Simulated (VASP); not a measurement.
# Bi2Se3 (Paraguanajuatite): structure and properties in VASP

Aim: relax Bi2Se3 (Paraguanajuatite) with r2SCAN, compute its properties on that cell and hold them against experiment. The steps: relaxing cell and atoms (r2SCAN), second relaxation, single point with fields (r2SCAN), bands along the symmetry lines (r2SCAN), density of states (r2SCAN) and zone-centre phonons (r2SCAN). The start is a cell from a database of measured crystal structures.

Calculated with VASP 6.6.1; r2SCAN; plane waves and PAW (Bi_d, Se).

**Measured values to reproduce.**

For Bi2Se3, rhombohedral tetradymite (melt-grown crystal, powdered, 300 K), “Structural and magneto-transport studies of iron intercalated Bi2Se3 single crystals” (2020, arxiv:2002.03609) gives, by powder XRD, Rietveld refinement: lattice constant a (a, hexagonal setting) 4.1375 ± 0.0006 Å; lattice constant c (c, hexagonal setting) 28.6307 ± 0.0009 Å.

## (1) The structure

Before any relaxation, the start is as follows. It takes space group R-3m (No. 166, trigonal). The conventional cell has a = 4.143 Å, b = 4.143 Å, c = 28.636 Å, α = 90.00°, β = 90.00°, γ = 120.00°. Nearest to Bi lie 6 Se at 2.85 to 3.07 Å. Se has 6 Bi at 3.07 Å nearest. Nearest to Se lie 3 Bi at 2.85 Å. Farther neighbours and most contacts between anions are not listed.

As a file:

```cif
data_structure
_symmetry_space_group_name_H-M 'R-3m:H'
_symmetry_Int_Tables_number 166
_cell_length_a 4.1430
_cell_length_b 4.1430
_cell_length_c 28.6360
_cell_angle_alpha 90.000
_cell_angle_beta 90.000
_cell_angle_gamma 120.000
_cell_volume 425.67
loop_
_atom_site_label
_atom_site_type_symbol
_atom_site_symmetry_multiplicity
_atom_site_Wyckoff_symbol
_atom_site_fract_x
_atom_site_fract_y
_atom_site_fract_z
_atom_site_occupancy
Bi1 Bi 6 c 0.66667 0.33333 0.73413 1
Se1 Se 3 a 0.00000 0.00000 0.00000 1
Se2 Se 6 c 0.33333 0.66667 0.87837 1
```

## (2) Relaxing cell and atoms (r2SCAN)

The start need not lie at this functional's minimum. ISIF = 3 frees volume, shape and positions, and EDIFFG sets the threshold on forces and stress at which the search stops. r2SCAN adds the kinetic-energy density, costs more than a GGA and is run with LASPH.

Input file INCAR:

```
SYSTEM = Bi2Se3
PREC = Accurate
ENCUT = 400
EDIFF = 1E-06
NELM = 100
ISMEAR = 0
SIGMA = 0.05
LREAL = .FALSE.
ALGO = Normal
METAGGA = R2SCAN
LASPH = .TRUE.
NBANDS = 30
LORBIT = 11
LWAVE = .FALSE.
LCHARG = .FALSE.
KPAR = 4
IBRION = 2
NSW = 60
ISIF = 3
EDIFFG = -0.01
```

Input file POSCAR:

```
Bi2Se3
1.0
    2.0715000000      1.1959810826      9.5453333333
   -2.0715000000      1.1959810826      9.5453333333
    0.0000000000     -2.3919621653      9.5453333333
Bi Se
2 3
Direct
    0.4008000000      0.4008000000      0.4008000000
    0.5992000000      0.5992000000      0.5992000000
    0.0000000000      0.0000000000      0.0000000000
    0.2117000000      0.2117000000      0.2117000000
    0.7883000000      0.7883000000      0.7883000000
```

Input file KPOINTS:

```
Automatic mesh
0
Gamma
6 6 6
0 0 0
```

PAW data sets: Bi_d and Se (PBE family, release 64).

Launch:

```sh
$ mpirun -np 4 vasp_std
```

The program printed:

```text
[banner, memory and clock lines left out]
running    4 mpi-ranks, on    1 nodes
 distrk:  each k-point on    1 cores,    4 groups
 distr:  one band on    1 cores,    1 groups

 POSCAR found type information on POSCAR BiSe
 POSCAR found :  2 types and       5 ions
|                                                                             |
|               ----> ADVICE to this user running VASP <----                  |
|                                                                             |
|     You enforced a specific xc type in the INCAR file but a different       |
|     [... a line on the potential file left out ...]
|     I HOPE YOU KNOW WHAT YOU ARE DOING!                                     |
|                                                                             |

 LDA part: xc-table for (None), standard interpolation
 POSCAR, INCAR and KPOINTS ok, starting setup
 FFT: planning ... GRIDC
 FFT: planning ... GRID_SOFT
 FFT: planning ... GRID
 WAVECAR not read
 entering main loop
       N       E                     dE             d eps       ncg     rms          rms(c)
DAV:   1     0.287806193219E+03    0.28781E+03   -0.20557E+04  1920   0.141E+03
DAV:   2    -0.122142992023E+03   -0.40995E+03   -0.39591E+03  2038   0.392E+02
DAV:   3    -0.171046618329E+03   -0.48904E+02   -0.46987E+02  2538   0.150E+02
DAV:   4    -0.172991057966E+03   -0.19444E+01   -0.19330E+01  2336   0.316E+01
DAV:   5    -0.173053695646E+03   -0.62638E-01   -0.62611E-01  2568   0.548E+00    0.551E+00
DAV:   6    -0.161943958886E+03    0.11110E+02   -0.38209E+00  2388   0.230E+01    0.416E+00
DAV:   7    -0.161983172968E+03   -0.39214E-01   -0.49881E-01  2228   0.379E+00    0.202E+00
DAV:   8    -0.162013288750E+03   -0.30116E-01   -0.79350E-02  2150   0.227E+00    0.701E-01
DAV:   9    -0.162018277214E+03   -0.49885E-02   -0.69390E-03  2652   0.730E-01    0.205E-01
DAV:  10    -0.162018370956E+03   -0.93742E-04   -0.16451E-03  2118   0.318E-01    0.921E-02
DAV:  11    -0.162018700592E+03   -0.32964E-03   -0.40994E-04  2066   0.128E-01    0.485E-02
DAV:  12    -0.162018735256E+03   -0.34664E-04   -0.54115E-05  2724   0.479E-02    0.191E-02
DAV:  13    -0.162018739043E+03   -0.37867E-05   -0.11814E-05  2070   0.366E-02    0.294E-03
DAV:  14    -0.162018739157E+03   -0.11369E-06   -0.77286E-07  1194   0.813E-03
   1 F= -.16201874E+03 E0= -.16201874E+03  d E =-.162019E+03
 curvature:   0.00 expect dE= 0.000E+00 dE for cont linesearch  0.000E+00
 trial: gam= 0.00000 g(F)=  0.640E-03 g(S)=  0.417E-01 ort = 0.000E+00 (trialstep = 0.100E+01)
 search vector abs. value=  0.424E-01
 bond charge predicted
       N       E                     dE             d eps       ncg     rms          rms(c)
DAV:   1    -0.162441313611E+03   -0.42257E+00   -0.14142E+01  2428   0.444E+01    0.359E+00
DAV:   2    -0.162103009362E+03    0.33830E+00   -0.71250E-01  2374   0.993E+00    0.156E+00
DAV:   3    -0.162024613660E+03    0.78396E-01   -0.36009E-01  2450   0.672E+00    0.265E-01
DAV:   4    -0.162025957571E+03   -0.13439E-02   -0.11872E-02  2068   0.748E-01    0.198E-01
DAV:   5    -0.162026439659E+03   -0.48209E-03   -0.17418E-03  2400   0.225E-01    0.113E-01
DAV:   6    -0.162026553555E+03   -0.11390E-03   -0.60630E-04  2416   0.232E-01    0.282E-02
DAV:   7    -0.162026551552E+03    0.20034E-05   -0.11924E-04  2244   0.959E-02    0.124E-02
DAV:   8    -0.162026555127E+03   -0.35751E-05   -0.11200E-05  2334   0.222E-02    0.528E-03
DAV:   9    -0.162026557699E+03   -0.25717E-05   -0.87793E-07  1218   0.736E-03    0.177E-03
DAV:  10    -0.162026558256E+03   -0.55736E-06   -0.36537E-07  1140   0.582E-03
   2 F= -.16202656E+03 E0= -.16202656E+03  d E =-.781910E-02
[... from here on, the cycles between the ionic steps are left out ...]
   3 F= -.16203156E+03 E0= -.16203156E+03  d E =-.128210E-01
   4 F= -.16203537E+03 E0= -.16203537E+03  d E =-.381485E-02
   5 F= -.16204119E+03 E0= -.16204119E+03  d E =-.963187E-02
   6 F= -.16204500E+03 E0= -.16204500E+03  d E =-.380846E-02
   7 F= -.16205339E+03 E0= -.16205339E+03  d E =-.121973E-01
   8 F= -.16205703E+03 E0= -.16205703E+03  d E =-.158422E-01
   9 F= -.16205776E+03 E0= -.16205776E+03  d E =-.165706E-01
  10 F= -.16205934E+03 E0= -.16205934E+03  d E =-.157376E-02
  11 F= -.16205943E+03 E0= -.16205943E+03  d E =-.166985E-02
  12 F= -.16206029E+03 E0= -.16206029E+03  d E =-.861046E-03
  13 F= -.16206055E+03 E0= -.16206055E+03  d E =-.111887E-02
  14 F= -.16206055E+03 E0= -.16206055E+03  d E =-.111824E-02
  15 F= -.16206048E+03 E0= -.16206048E+03  d E =-.104823E-02
  16 F= -.16206055E+03 E0= -.16206055E+03  d E =-.111687E-02
 curvature:  -0.01 expect dE=-0.274E-06 dE for cont linesearch -0.730E-08
 ZBRENT: accuracy reached
 trial: gam= 0.05649 g(F)=  0.281E-04 g(S)=  0.254E-05 ort =-0.881E-04 (trialstep = 0.159E+01)
 search vector abs. value=  0.510E-04
 bond charge predicted
       N       E                     dE             d eps       ncg     rms          rms(c)
DAV:   1    -0.162060611128E+03   -0.61916E-04   -0.34092E-02  2760   0.108E+00    0.676E-02
DAV:   2    -0.162060603633E+03    0.74955E-05   -0.69370E-04  2418   0.248E-01    0.342E-02
DAV:   3    -0.162060573975E+03    0.29657E-04   -0.13319E-04  2494   0.120E-01    0.975E-03
DAV:   4    -0.162060572583E+03    0.13921E-05   -0.12462E-05  2344   0.260E-02    0.481E-03
DAV:   5    -0.162060571898E+03    0.68537E-06   -0.11080E-06  1060   0.803E-03
  17 F= -.16206057E+03 E0= -.16206057E+03  d E =-.225484E-04
 trial-energy change:   -0.000023  1 .order   -0.000026   -0.000041   -0.000012
 step:   2.2292(harm=  2.2292)  dis= 0.00192  next Energy=  -162.060578 (dE=-0.286E-04)
 reached required accuracy - stopping structural energy minimisation
```

The job ended after 43 min (4 MPI ranks of Intel Xeon 6975P-C (Granite Rapids), shared host; peak memory 2.8 GiB).

The logs omit lines about the potential files and the build; timing stands in the text.

OUTCAR, selected parts (step 2):

```text
ion  position               nearest neighbor table
   1  0.401  0.401  0.401-   5 2.85   5 2.85   5 2.85   3 3.07   3 3.07   3 3.07
   2  0.599  0.599  0.599-   4 2.85   4 2.85   4 2.85   3 3.07   3 3.07   3 3.07
   3  0.000  0.000  0.000-   2 3.07   2 3.07   1 3.07   1 3.07   2 3.07   1 3.07
   4  0.212  0.212  0.212-   2 2.85   2 2.85   2 2.85
   5  0.788  0.788  0.788-   1 2.85   1 2.85   1 2.85

  LATTYP: Found a trigonal (rhomboedric) cell.
 ALAT       =     9.8404710987
 COS(alpha) =     0.9113725833

 Subroutine GETGRP returns: Found 12 space group operations
 (whereof 12 operations were pure point group operations)

The static configuration has the point symmetry D_3d.

 Found     32 irreducible k-points:

   k-points           NKPTS =     32   k-points in BZ     NKDIM =     32   number of bands    NBANDS=     30

   dimension x,y,z NGX =    64 NGY =   64 NGZ =   64
   dimension x,y,z NGXF=   128 NGYF=  128 NGZF=  128

   ENCUT  =  400.0 eV  29.40 Ry    5.42 a.u.  16.05 16.05 16.05*2*pi/ulx,y,z

   NELECT =      48.0000    total number of electrons

 k-points in reciprocal lattice and weights: Automatic mesh
   0.00000000  0.00000000  0.00000000       0.005
   0.16666667  0.00000000 -0.00000000       0.028
   0.33333333 -0.00000000 -0.00000000       0.028
   0.50000000  0.00000000 -0.00000000       0.014
   0.16666667  0.16666667 -0.00000000       0.028
   0.33333333  0.16666667 -0.00000000       0.056
   0.50000000  0.16666667 -0.00000000       0.056
  -0.33333333  0.16666667  0.00000000       0.056
  -0.16666667  0.16666667  0.00000000       0.028
[...]
-0.33333333  0.50000000  0.33333333       0.028
   0.50000000  0.50000000  0.50000000       0.005

 average (electrostatic) potential at core
       1-113.7081       2-113.7081       3 -57.9540       4 -58.0916       5 -58.0916

 E-fermi :   4.1523

 k-point     1 :       0.0000    0.0000    0.0000
  band No.  band energies     occupation
    ...
     20       2.3452      2.00000
     21       2.3452      2.00000
     22       2.8813      2.00000
     23       2.8813      2.00000
     24       3.9505      2.00000
     25       4.7135      0.00000
     26       5.8447      0.00000
     27       5.8447      0.00000
     28       6.5273      0.00000
     29       7.0348      0.00000
    ...

 k-point     2 :       0.1667    0.0000   -0.0000
  band No.  band energies     occupation
    ...
     20       2.1416      2.00000
     21       2.8112      2.00000
     22       2.8576      2.00000
     23       3.1384      2.00000
     24       3.4414      2.00000
     25       5.6560      0.00000
     26       6.2074      0.00000
     27       6.3806      0.00000
     28       6.6334      0.00000
     29       7.2429      0.00000
    ...

 k-point     3 :       0.3333   -0.0000   -0.0000
  band No.  band energies     occupation
    ...
     20       1.4930      2.00000
     21       1.9108      2.00000
     22       2.6807      2.00000
     23       2.8469      2.00000
     24       3.5033      2.00000
     25       5.4730      0.00000
     26       6.5489      0.00000
     27       6.7956      0.00000
     28       7.4452      0.00000
     29       8.0737      0.00000
    ...

  Total       -0.0222358     -0.0222358     -0.0055614      0.0000000      0.0000000      0.0000000
  in kB       -0.2378643     -0.2378643     -0.0594928      0.0000000      0.0000000      0.0000000
  external PRESSURE =      -0.1784072 kB  Pullay stress =       0.0000000 kB

  energy-cutoff  :      400.00
  volume of cell :      149.77
      direct lattice vectors                 reciprocal lattice vectors
     2.081658653  1.201846184  9.977554769     0.240193078  0.138675538  0.033408319
    -2.081658653  1.201846184  9.977554769    -0.240193078  0.138675538  0.033408319
     0.000000000 -2.403692368  9.977554769     0.000000000 -0.277351077  0.033408319

 POSITION                                       TOTAL-FORCE (eV/Angst)
 -----------------------------------------------------------------------------------
      0.00000     -0.00000     11.91724        -0.000000      0.000000     -0.003336
      0.00000     -0.00000     18.01542         0.000000     -0.000000      0.003336
      0.00000     -0.00000      0.00000         0.000000     -0.000000     -0.000000
      0.00000     -0.00000      6.48718         0.000000     -0.000000      0.003810
      0.00000     -0.00000     23.44549        -0.000000      0.000000     -0.003810
 -----------------------------------------------------------------------------------
    total drift:                               -0.000000     -0.000000     -0.000000

  FREE ENERGIE OF THE ION-ELECTRON SYSTEM (eV)
  ---------------------------------------------------
  free  energy   TOTEN  =      -162.0605718978 eV

  energy  without entropy=     -162.0605718978  energy(sigma->0) =     -162.06057190

 reached required accuracy - stopping structural energy minimisation

 total charge
# of ion       s       p       d       tot
------------------------------------------
    1        1.594   1.029   9.954  12.577
    2        1.594   1.029   9.954  12.577
    3        1.465   2.381   0.020   3.865
    4        1.482   2.318   0.020   3.821
    5        1.482   2.318   0.020   3.821
--------------------------------------------------
tot          7.617   9.075  19.968  36.660

[... 3 further parts left out ...]
```

CONTCAR:

```
Bi2Se3
   1.00000000000000
     2.0816586532372026    1.2018461837795298    9.9775547687261668
    -2.0816586532372026    1.2018461837795298    9.9775547687261668
     0.0000000000000000   -2.4036923676640773    9.9775547687267370
  Bi              Se
     2     3
Direct
     0.3981350411664371    0.3981350411664371    0.3981350411664368
     0.6018649588335631    0.6018649588335631    0.6018649588335631
     0.0000000000000000    0.0000000000000000    0.0000000000000000
     0.2167256134672140    0.2167256134672140    0.2167256134672141
     0.7832743865327860    0.7832743865327860    0.7832743865327860
```

The gap is read on the k-mesh alone, so it is an upper bound where the band edges lie off the mesh. The bonds form layers, held to each other by dispersion, which r2SCAN holds only at short range, so the spacing between them may come out too wide. The PAW data sets were made with PBE, which is usual practice but a small mismatch for other functionals. The run keeps the 12 symmetry operations of its start, so it cannot find a distortion of lower symmetry.

Relaxation path:

```tsv
step	energy less that of the first step (eV)	largest force (eV/Å)	pressure (GPa)	volume (Å³)
1	0.0000	0.0621	1.35	141.89
2	-0.0078	0.3108	-0.86	146.86
3	-0.0128	0.2136	-0.04	144.92
4	-0.0166	0.1658	-0.04	145.29
5	-0.0225	0.2083	-0.01	146.40
6	-0.0263	0.1682	-0.03	146.65
7	-0.0346	0.0612	-0.06	147.37
8	-0.0383	0.1753	-0.06	148.80
9	-0.0390	0.1073	-0.07	148.39
10	-0.0406	0.0216	0.36	148.40
11	-0.0407	0.0381	0.27	148.40
12	-0.0416	0.0384	-0.12	150.25
13	-0.0418	0.0139	0.01	149.64
14	-0.0418	0.0138	0.01	149.67
15	-0.0417	0.0269	-0.06	149.96
16	-0.0418	0.0159	0.00	149.69
17	-0.0418	0.0038	-0.02	149.77
```

```tsv
conventional cell, symmetrised	before	after	change
a (Å)	4.143	4.163	+0.5 %
b (Å)	4.143	4.163	+0.5 %
c (Å)	28.636	29.933	+4.5 %
volume (Å³/atom)	28.38	29.95	+5.6 %
```

The atoms that moved most (Å, as changes of fractional coordinates times the final cell):

```tsv
atom	dx	dy	dz	length
Se4	0.000	0.000	0.150	0.150
Se5	0.000	0.000	-0.150	0.150
Bi2	0.000	0.000	0.080	0.080
Bi1	0.000	0.000	-0.080	0.080
```

Final coordinates:

```
Bi Se
1.0
     2.08166    1.20185    9.97755
    -2.08166    1.20185    9.97755
     0.00000   -2.40369    9.97755
Bi Se
2 3
Direct
  0.39814 0.39814 0.39814
  0.60186 0.60186 0.60186
  0.00000 0.00000 0.00000
  0.21673 0.21673 0.21673
  0.78327 0.78327 0.78327
```

This step gave:

```yaml
electrons: 48
bands: 30
irreducible_k_points: 32
symmetry_operations: 12
free_energy_toten: -162.0606 eV
fermi_energy: 4.152 eV
pressure: -0.01784 GPa
metallic: no
valence_top_at_k: 0, 0, 0
conduction_bottom_at_k: 0, 0, 0
least_direct_gap_at_k: 0, 0, 0
scf_cycles_over_all_ionic_steps: 130
gap_on_the_k_mesh: 0.7630 eV
least_direct_gap_on_the_k_mesh: 0.7630 eV
```

It ends with a largest force of 0.004 eV/Å and a pressure of -0.02 GPa. The volume lies +5.6 % from that of the database's start.

(Continued in part 2 of 3.)

[Lines on the potential files, build, host, timing and source positions are cut from VASP's logs without a mark.]

[Logs are printed without paths, hosts, clocks, repeated set-up lines and the standing remarks that a program may print on its own settings, such as how far it seeks lower states.]

[Hosts, paths, dates, database ids (printed as entryN), source tags and the programs' standing remarks are cut or masked in the printed files.]

[A measured line is paired with the nearest computed mode of its activity, which favours agreement.]

[In band tables of VASP the shares of atoms and orbitals are scaled to a sum of 1 inside the atoms' spheres.]
